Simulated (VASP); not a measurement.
# ScIr3 (Pm-3m) in VASP: a series of runs

ScIr3 is run at these levels: PBEsol; tasks: single point.

Program: VASP 6.6.1. These are calculated values, not measurements. Logs are shortened: lines on timing, memory, paths and dates and some standing lists are left out, and cuts for length are marked.

## Step 1: The cell of the first run

It takes space group Pm-3m (No. 221, cubic). The conventional cell has a = 3.753 Å, b = 3.753 Å, c = 3.753 Å, α = 90.00°, β = 90.00°, γ = 90.00°. Within 3.5 Å of Sc (site symmetry m-3m) lie 12 Ir at 2.65 Å. Ir (site symmetry 4/mmm) has 4 Sc at 2.65 Å and 8 Ir at 2.65 Å within 3.5 Å.

## Step 2: Single point, PBEsol

Input file INCAR:

```
SYSTEM = ScIr3
PREC     = Accurate       ! precision mode
ENCUT    = 520            ! plane-wave cutoff, eV
EDIFF    = 1E-6           ! SCF threshold, eV
ISMEAR   = 1              ! smearing method
SIGMA    = 0.15           ! smearing width, eV
LREAL    = .FALSE.        ! projectors in reciprocal space
LASPH    = .TRUE.         ! aspherical terms in the spheres
NELM     = 80             ! most SCF steps
ALGO     = Normal         ! electronic algorithm
ISIF     = 2              ! what is computed and relaxed
LWAVE    = .FALSE.        ! write WAVECAR
LCHARG   = .FALSE.        ! write CHGCAR
GGA      = PS             ! functional
NBANDS   = 27             ! bands
```

Input file KPOINTS:

```
regular mesh
0
G
  7 7 7
  0 0 0
```

Input file POSCAR:

```
ScIr3
1.0
    3.7526130054      0.0000000000      0.0000000000
    0.0000000000      3.7526130054      0.0000000000
    0.0000000000      0.0000000000      3.7526130054
Sc Ir
1 3
Direct
    0.0000000000      0.0000000000      0.0000000000
    0.0000000000      0.5000000000      0.5000000000
    0.5000000000      0.5000000000      0.0000000000
    0.5000000000      0.0000000000      0.5000000000
```

Potentials or basis: VASP PAW PBE potentials, release 64 (Sc_sv, Ir).

Run with:

```
$ cat potpaw_PBE.64/Sc_sv/POTCAR potpaw_PBE.64/Ir/POTCAR > POTCAR
$ mpirun -np 1 vasp_std > vasp.out
```

OUTCAR:

```text
SYSTEM = ScIr3
   PREC = Accurate
   ENCUT = 520
   EDIFF = 1E-6
   ISMEAR = 1
   LREAL = .FALSE.
   LASPH = .TRUE.
   NELM = 80
   ISIF = 2
   GGA = PS

 ion  position               nearest neighbor table
   1  0.000  0.000  0.000-   2 2.65   3 2.65   4 2.65   2 2.65   4 2.65   2 2.65   3 2.65   2 2.65
                             3 2.65   4 2.65   4 2.65   3 2.65
   2  0.000  0.500  0.500-   1 2.65   3 2.65   4 2.65   1 2.65   3 2.65   1 2.65   4 2.65   1 2.65
                             3 2.65   4 2.65   3 2.65   4 2.65
   3  0.500  0.500  0.000-   1 2.65   2 2.65   4 2.65   2 2.65   4 2.65   1 2.65   4 2.65   4 2.65
                             1 2.65   2 2.65   2 2.65   1 2.65
   4  0.500  0.000  0.500-   1 2.65   2 2.65   3 2.65   1 2.65   3 2.65   2 2.65   3 2.65   3 2.65
                             1 2.65   2 2.65   1 2.65   2 2.65

  LATTYP: Found a simple cubic cell.
 ALAT       =     3.7526130054

  Lattice vectors:

 A1 = (   3.7526130054,   0.0000000000,   0.0000000000)
 A2 = (   0.0000000000,   3.7526130054,   0.0000000000)
 A3 = (   0.0000000000,   0.0000000000,   3.7526130054)

Analysis of symmetry for initial positions (statically):
=====================================================================
 Subroutine PRICEL returns:
 Original cell was already a primitive cell.

 Routine SETGRP: Setting up the symmetry group for a
 simple cubic supercell.

 Subroutine GETGRP returns: Found 48 space group operations
 (whereof 48 operations were pure point group operations)
 out of a pool of 48 trial point group operations.

The static configuration has the point symmetry O_h .

Analysis of symmetry for dynamics (positions and initial velocities):
=====================================================================
 Subroutine PRICEL returns:
 Original cell was already a primitive cell.

 Routine SETGRP: Setting up the symmetry group for a
 simple cubic supercell.

 Subroutine GETGRP returns: Found 48 space group operations
 (whereof 48 operations were pure point group operations)
 out of a pool of 48 trial point group operations.

The dynamic configuration has the point symmetry O_h .

 Subroutine INISYM returns: Found 48 space group operations
 (whereof 48 operations are pure point group operations),
 and found     1 'primitive' translations

----------------------------------------------------------------------------------------

                                     Primitive cell

  volume of cell :      52.8447

  direct lattice vectors                    reciprocal lattice vectors
     3.752613005  0.000000000  0.000000000     0.266480982  0.000000000  0.000000000
     0.000000000  3.752613005  0.000000000     0.000000000  0.266480982  0.000000000
     0.000000000  0.000000000  3.752613005     0.000000000  0.000000000  0.266480982

  length of vectors
     3.752613005  3.752613005  3.752613005     0.266480982  0.266480982  0.266480982

  position of ions in fractional coordinates (direct lattice)
     0.000000000  0.000000000  0.000000000
     0.000000000  0.500000000  0.500000000
     0.500000000  0.500000000  0.000000000
     0.500000000  0.000000000  0.500000000

  ion indices of the primitive-cell ions
   primitive index   ion index
                 1           1
                 2           2
                 3           3
                 4           4

----------------------------------------------------------------------------------------

 KPOINTS: regular mesh

Automatic generation of k-mesh.
 Grid dimensions read from file:
 generate k-points for:    7    7    7

 Generating k-lattice:

  Cartesian coordinates                     Fractional coordinates (reciprocal lattice)
     0.038068712  0.000000000  0.000000000     0.142857143  0.000000000  0.000000000
     0.000000000  0.038068712  0.000000000     0.000000000  0.142857143  0.000000000
     0.000000000  0.000000000  0.038068712     0.000000000  0.000000000  0.142857143

  Length of vectors
     0.038068712  0.038068712  0.038068712

  Shift w.r.t. Gamma in fractional coordinates (k-lattice)
     0.000000000  0.000000000  0.000000000

 Subroutine IBZKPT returns following result:
 ===========================================

 Found     20 irreducible k-points:

 Following reciprocal coordinates:
            Coordinates               Weight
  0.000000  0.000000  0.000000      1.000000
  0.142857  0.000000  0.000000      6.000000
  0.285714  0.000000  0.000000      6.000000
  0.428571  0.000000  0.000000      6.000000
  0.142857  0.142857  0.000000     12.000000
  0.285714  0.142857  0.000000     24.000000
[... 12 lines left out ...]
  0.428571  0.428571  0.285714     24.000000
  0.428571  0.428571  0.428571      8.000000
   k-points           NKPTS =     20   k-points in BZ     NKDIM =     20   number of bands    NBANDS=     27
   number of dos      NEDOS =    301   number of ions     NIONS =      4
   total plane-waves  NPLWV =  21952
   dimension x,y,z NGX =    28 NGY =   28 NGZ =   28
   dimension x,y,z NGXF=    56 NGYF=   56 NGZF=   56
   ions per type =               1   3
   NGX,Y,Z   is equivalent  to a cutoff of  12.40, 12.40, 12.40 a.u.
   NGXF,Y,Z  is equivalent  to a cutoff of  24.81, 24.81, 24.81 a.u.
 SYSTEM =  ScIr3
   PREC   = accura    normal or accurate (medium, high low for compatibility)
   ISTART =      0    job   : 0-new  1-cont  2-samecut
   ICHARG =      2    charge: 1-file 2-atom 10-const
   ISPIN  =      1    spin polarized calculation?
   LNONCOLLINEAR =      F non collinear calculations
   LSORBIT =      F    spin-orbit coupling
   LASPH  =      T    aspherical Exc in radial PAW
   ENCUT  =  520.0 eV  38.22 Ry    6.18 a.u.   6.98  6.98  6.98*2*pi/ulx,y,z
   NELM   =     80;   NELMIN=  2; NELMDL= -5     # of ELM steps
   EDIFF  = 0.1E-05   stopping-criterion for ELM
   LREAL  =      F    real-space projection
   EDIFFG = 0.1E-04   stopping-criterion for IOM
   NSW    =      0    number of steps for IOM
   IBRION =     -1    ionic relax: 0-MD 1-quasi-New 2-CG
   NFREE  =      0    steps in history (QN), initial steepest desc. (CG)
   ISIF   =      2    stress and relaxation
   ISYM   =      2    0-nonsym 1-usesym 2-fastsym
   POTIM  = 0.5000    time-step for ionic-motion
   TEBEG  =    0.0;   TEEND  =   0.0 temperature during run
   PSTRESS=    0.0 pullay stress
   NELECT =      38.0000    total number of electrons
   NUPDOWN=      -1.0000    fix difference up-down
   EMIN   =  10.00;   EMAX   =-10.00  energy-range for DOS
   EFERMI =   0.00;   METHOD = LEGACY
   ISMEAR =     1;   SIGMA  =   0.15  broadening in eV -4-tet -1-fermi 0-gaus
   EFERMI_NEDOS =   21; number of points for ismear=-14 and -15
   IALGO  =     38    algorithm
   IMIX   =      4    mixing-type and parameters
     AMIX     =   0.40;   BMIX     =  1.00
     AMIX_MAG =   1.60;   BMIX_MAG =  1.00
  volume/ion in A,a.u.               =      13.21        89.15
  Fermi-wavevector in a.u.,A,eV,Ry     =   1.466681  2.771625 29.268204  2.151152
  Thomas-Fermi vector in A             =   2.582389
   LORBIT       =      0    0 simple, 1 ext, 2 COOP (PROOUT), +10 PAW based schemes
   GGA     = PS    functional components
   LHFCALC =     F    Hartree Fock is set to
   AEXX    =    0.0000 exact exchange contribution
   IVDW    =     0    specifies the selected vdW correction
   LEPSILON=     F    determine dielectric tensor
   LRPA    =     F    only Hartree local field effects (RPA)
 non-spin polarized calculation
 Methfessel and Paxton  Order N= 1 SIGMA  =   0.15
  energy-cutoff  :      520.00
  volume of cell :       52.84
 maximum number of plane-waves:      1439
 NGX is ok and might be reduce to    28
   NGX = 13   NGY = 13   NGZ = 13

 number of electron      38.0000010 magnetization

 Free energy of the ion-electron system (eV)
  ---------------------------------------------------
  ext. energy  EPLUGINS =         0.00000000
  ---------------------------------------------------
  free energy    TOTEN  =       -37.70174735 eV

  energy without entropy =      -37.69757094  energy(sigma->0) =      -37.70035521

 E-fermi :   9.8963     XC(G=0): -14.1001

 val. band max:        9.8653508554   @ k =   0.4286   0.2857   0.0000
 cond. band min:       9.9070692537   @ k =   0.4286   0.2857   0.1429
 fundamental gap:      0.0417183984
 Fermi energy:         9.8962666475

 k-point     1 :       0.0000    0.0000    0.0000
  band No.  band energies     occupation
      1     -37.6679      2.00000
      2     -16.5497      2.00000
      3     -16.5497      2.00000
      4     -16.5497      2.00000
      5      -0.1983      2.00000
      6       2.5892      2.00000
[... 19 lines left out ...]
     26      16.1916      0.00000
     27      16.1916      0.00000

 k-point     2 :       0.1429    0.0000    0.0000
  band No.  band energies     occupation
      1     -37.6655      2.00000
      2     -16.5783      2.00000
      3     -16.5557      2.00000
      4     -16.5557      2.00000
      5       0.1217      2.00000
      6       2.8163      2.00000
[... 19 lines left out ...]
     26      16.1730      0.00000
     27      16.6663      0.00000

 k-point     3 :       0.2857    0.0000    0.0000
  band No.  band energies     occupation
      1     -37.6601      2.00000
      2     -16.6417      2.00000
      3     -16.5690      2.00000
      4     -16.5690      2.00000
      5       0.9968      2.00000
      6       3.4019      2.00000
[... 19 lines left out ...]
     26      16.1338      0.00000
     27      18.4110      0.00000

 k-point     4 :       0.4286    0.0000    0.0000
  band No.  band energies     occupation
      1     -37.6558      2.00000
      2     -16.6918      2.00000
      3     -16.5797      2.00000
      4     -16.5797      2.00000
      5       2.0221      2.00000
      6       3.9034      2.00000
[... 19 lines left out ...]
     26      16.1091      0.00000
     27      19.7174      0.00000
[... 396 lines left out ...]
      4     -16.5953      2.00000
      5       2.6403      2.00000
      6       3.4765      2.00000
[... 19 lines left out ...]
     26      15.2224      0.00000
     27      16.6247      0.00000

 k-point    19 :       0.4286    0.4286    0.2857
  band No.  band energies     occupation
      1     -37.6541      2.00000
      2     -16.6305      2.00000
      3     -16.6184      2.00000
      4     -16.6013      2.00000
      5       2.7431      2.00000
      6       3.1304      2.00000
[... 19 lines left out ...]
     26      15.0185      0.00000
     27      15.9156      0.00000

 k-point    20 :       0.4286    0.4286    0.4286
  band No.  band energies     occupation
      1     -37.6554      2.00000
      2     -16.6134      2.00000
      3     -16.6029      2.00000
      4     -16.6029      2.00000
      5       2.5297      2.00000
      6       2.7338      2.00000
[... 19 lines left out ...]
     26      14.9108      0.00000
     27      15.5283      0.00000

------------------------ aborting loop because EDIFF is reached ----------------------------------------

  FORCE on cell =-STRESS in cart. coord.  units (eV):
  Direction    XX          YY          ZZ          XY          YZ          ZX
  --------------------------------------------------------------------------------------
  -------------------------------------------------------------------------------------
  Total       13.7247074     13.7247074     13.7247074     -0.0000000     -0.0000000      0.0000000
  in kB      416.1140114    416.1140114    416.1140114     -0.0000000     -0.0000000      0.0000000
  external PRESSURE =     416.1140114 kB  Pullay stress =       0.0000000 kB

 VOLUME and BASIS-vectors are now :
 -----------------------------------------------------------------------------
  energy-cutoff  :      520.00
  volume of cell :       52.84
      direct lattice vectors                 reciprocal lattice vectors
     3.752613005  0.000000000  0.000000000     0.266480982  0.000000000  0.000000000
     0.000000000  3.752613005  0.000000000     0.000000000  0.266480982  0.000000000
     0.000000000  0.000000000  3.752613005     0.000000000  0.000000000  0.266480982

 POSITION                                       TOTAL-FORCE (eV/Angst)
 -----------------------------------------------------------------------------------
      0.00000      0.00000      0.00000         0.000000      0.000000      0.000000
      0.00000      1.87631      1.87631         0.000000      0.000000      0.000000
      1.87631      1.87631      0.00000         0.000000      0.000000      0.000000
      1.87631      0.00000      1.87631         0.000000      0.000000      0.000000
 -----------------------------------------------------------------------------------
    total drift:                                0.000000      0.000000      0.000000

  FREE ENERGIE OF THE ION-ELECTRON SYSTEM (eV)
  ---------------------------------------------------
  free  energy   TOTEN  =       -37.7017473464 eV

  energy  without entropy=      -37.6975709411  energy(sigma->0) =      -37.70035521
```

It took 24 s on 1 thread of Intel Xeon Platinum 8259CL at 2.50GHz (Skylake/Cascade Lake), shared host; peak memory 0.17 GiB.

Results:

```
Free energy            : -37.7017 eV
Pressure               : 41.6 GPa
Band gap on the k mesh : zero (band 19 reaches 12.45 eV, above the bottom of band 20 at 9.41 eV)
```

Levels at points of the mesh, in eV from the Fermi level:
```tsv
k point	band 16	band 17	band 18	band 19	band 20	band 21	band 22	band 23
(0.00, 0.00, 0.00)	0.24	1.91	2.55	2.55	2.55	3.40	3.40	3.40
```

Caveat: the PAW data sets were made with another functional, which shifts forces and pressure a little; spin-orbit coupling is left out, which moves the levels of the heavy elements.

(Part 1 of 2 ends here.)
